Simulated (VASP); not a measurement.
# SnO: nudged elastic band

SnO, Cmc2_1 (no. 36), 8 atoms in the cell. PBE, nudged elastic band; PAW potentials Sn_d, O (PBE set).

Path: polar cell switched through its nonpolar parent at fixed lattice; Moving images: 3.

## Input

INCAR.step1:
```
SYSTEM = SnO
ALGO = Normal
EDIFF = 1E-6
EDIFFG = -0.02
ENCUT = 500
IBRION = 2
ISIF = 2
ISMEAR = 0
KPAR = 6
LASPH = .TRUE.
LCHARG = .FALSE.
LREAL = .FALSE.
LWAVE = .FALSE.
NELM = 100
NSW = 100
POTIM = 0.5
PREC = Normal
SIGMA = 0.05
```

INCAR.step3:
```
SYSTEM = SnO
ALGO = Normal
EDIFF = 1E-6
EDIFFG = -0.05
ENCUT = 500
IBRION = 1
IMAGES = 3
ISMEAR = 0
KPAR = 2
LASPH = .TRUE.
LCHARG = .FALSE.
LREAL = .FALSE.
LWAVE = .FALSE.
NELM = 100
NSW = 100
POTIM = 0.3
PREC = Normal
SIGMA = 0.05
SPRING = -5
```

KPOINTS:
```
k-points
0
Gamma
  5 5 2
```

00/POSCAR:
```
SnO
1.0
    2.5000000000     -2.8600000000      0.0000000000
    2.5000000000      2.8600000000      0.0000000000
    0.0000000000      0.0000000000     11.1200000000
Sn O
4 4
Direct
    0.5135082208      0.4864917792      0.2292525606
    0.4864917792      0.5135082208      0.7292525606
    0.9863121481      0.0136878519      0.5137353971
    0.0136878519      0.9863121481      0.0137353971
    0.0136523956      0.4864748665      0.1215060212
    0.9863476044      0.5135251335      0.6215060212
    0.5135251335      0.9863476044      0.1215060212
    0.4864748665      0.0136523956      0.6215060212
```

01/POSCAR:
```
SnO
1.0
    2.5000000000     -2.8600000000      0.0000000000
    2.5000000000      2.8600000000      0.0000000000
    0.0000000000      0.0000000000     11.1200000000
Sn O
4 4
Direct
    0.5067065157      0.4932934843      0.2292568351
    0.4932934843      0.5067065157      0.7292568351
    0.9931104324      0.0068895676      0.5137355416
    0.0068895676      0.9931104324      0.0137355416
    0.0068686242      0.4932546604      0.1215038117
    0.9931313758      0.5067453396      0.6215038117
    0.5067453396      0.9931313758      0.1215038117
    0.4932546604      0.0068686242      0.6215038117
```

02/POSCAR:
```
SnO
1.0
    2.5000000000     -2.8600000000      0.0000000000
    2.5000000000      2.8600000000      0.0000000000
    0.0000000000      0.0000000000     11.1200000000
Sn O
4 4
Direct
    0.4999048107      0.5000951893      0.2292611096
    0.5000951893      0.4999048107      0.7292611096
    0.9999087167      0.0000912833      0.5137356861
    0.0000912833      0.9999087167      0.0137356861
    0.0000848527      0.5000344542      0.1215016022
    0.9999151473      0.4999655458      0.6215016022
    0.4999655458      0.9999151473      0.1215016022
    0.5000344542      0.0000848527      0.6215016022
```

03/POSCAR:
```
SnO
1.0
    2.5000000000     -2.8600000000      0.0000000000
    2.5000000000      2.8600000000      0.0000000000
    0.0000000000      0.0000000000     11.1200000000
Sn O
4 4
Direct
    0.4931031056      0.5068968944      0.2292653841
    0.5068968944      0.4931031056      0.7292653841
    1.0067070011     -0.0067070011      0.5137358306
   -0.0067070011      1.0067070011      0.0137358306
   -0.0066989188      0.5068142480      0.1214993927
    1.0066989188      0.4931857520      0.6214993927
    0.4931857520      1.0066989188      0.1214993927
    0.5068142480     -0.0066989188      0.6214993927
```

04/POSCAR:
```
SnO
1.0
    2.5000000000     -2.8600000000      0.0000000000
    2.5000000000      2.8600000000      0.0000000000
    0.0000000000      0.0000000000     11.1200000000
Sn O
4 4
Direct
    0.4863014005      0.5136985995      0.2292696586
    0.5136985995      0.4863014005      0.7292696586
    1.0135052854     -0.0135052854      0.5137359751
   -0.0135052854      1.0135052854      0.0137359751
   -0.0134826903      0.5135940419      0.1214971831
    1.0134826903      0.4864059581      0.6214971831
    0.4864059581      1.0134826903      0.1214971831
    0.5135940419     -0.0134826903      0.6214971831
```

POSCAR.step1:
```
SnO
1.0
    2.5000000000     -2.8600000000      0.0000000000
    2.5000000000      2.8600000000      0.0000000000
    0.0000000000      0.0000000000     11.1200000000
Sn O
4 4
Direct
    0.5590000000      0.4410000000      0.2460000000
    0.4410000000      0.5590000000      0.7460000000
    0.0000000000      0.0000000000      0.5000000000
    0.0000000000      0.0000000000      0.0000000000
    0.9300000000      0.4300000000      0.1200000000
    0.0700000000      0.5700000000      0.6200000000
    0.5700000000      0.0700000000      0.1200000000
    0.4300000000      0.9300000000      0.6200000000
```

POSCAR.step2:
```
SnO
1.0
    2.5000000000     -2.8600000000      0.0000000000
    2.5000000000      2.8600000000      0.0000000000
    0.0000000000      0.0000000000     11.1200000000
Sn O
4 4
Direct
    0.6180000000      0.5000000000      0.2460000000
    0.6180000000      0.5000000000      0.7460000000
    0.1770000000     -0.0590000000      0.5000000000
    0.0590000000      0.0590000000      0.0000000000
    1.0480000000      0.4300000000      0.1260000000
    0.1880000000      0.5700000000      0.6260000000
    0.6880000000      0.0700000000      0.1260000000
    0.5480000000      0.9300000000      0.6260000000
```

Commands (each step's output is kept before the next begins):
```
cat potpaw_PBE.64/Sn_d/POTCAR potpaw_PBE.64/O/POTCAR > POTCAR
cp INCAR.step1 INCAR
cp POSCAR.step1 POSCAR
mpirun -np 6 vasp_std > vasp.out
cp POSCAR.step2 POSCAR
mpirun -np 6 vasp_std > vasp.out
# 00 and 04 hold the relaxed ends; the images between are interpolated (linear)
cp INCAR.step3 INCAR
mpirun -np 6 vasp_std > vasp.out
```

## Result

- Barrier (eV): 0.000
- Barrier of the reverse step (eV): 0.000
- Energy of the second end over the first (eV): 0.000
- Top of the path (share of its length): 0.00
- Length of the path (Å): 0.44
- Steps of the band: 1
- Ionic steps, all stages: 33
- Electronic steps, all stages: 314

Energy along the relaxed band:

| Image | Distance along the path (Å) | Energy above the first end (eV) | Slope along the path (eV/Å) | Largest force across the path (eV/Å) |
|---|---|---|---|---|
| 0 | 0.000 | 0.000 | relaxed end |  |
| 1 | 0.110 | -0.002 | -0.011 | 0.008 |
| 2 | 0.220 | -0.003 | -0.000 | 0.007 |
| 3 | 0.330 | -0.002 | 0.011 | 0.007 |
| 4 | 0.440 | -0.000 | relaxed end |  |

There is no barrier: the path lies up to 3 meV below its first end, which is no minimum.

VASP 6.6.1 took 325 s on 6 cores (AMD EPYC 9R45 (Zen 5)), a shared host.
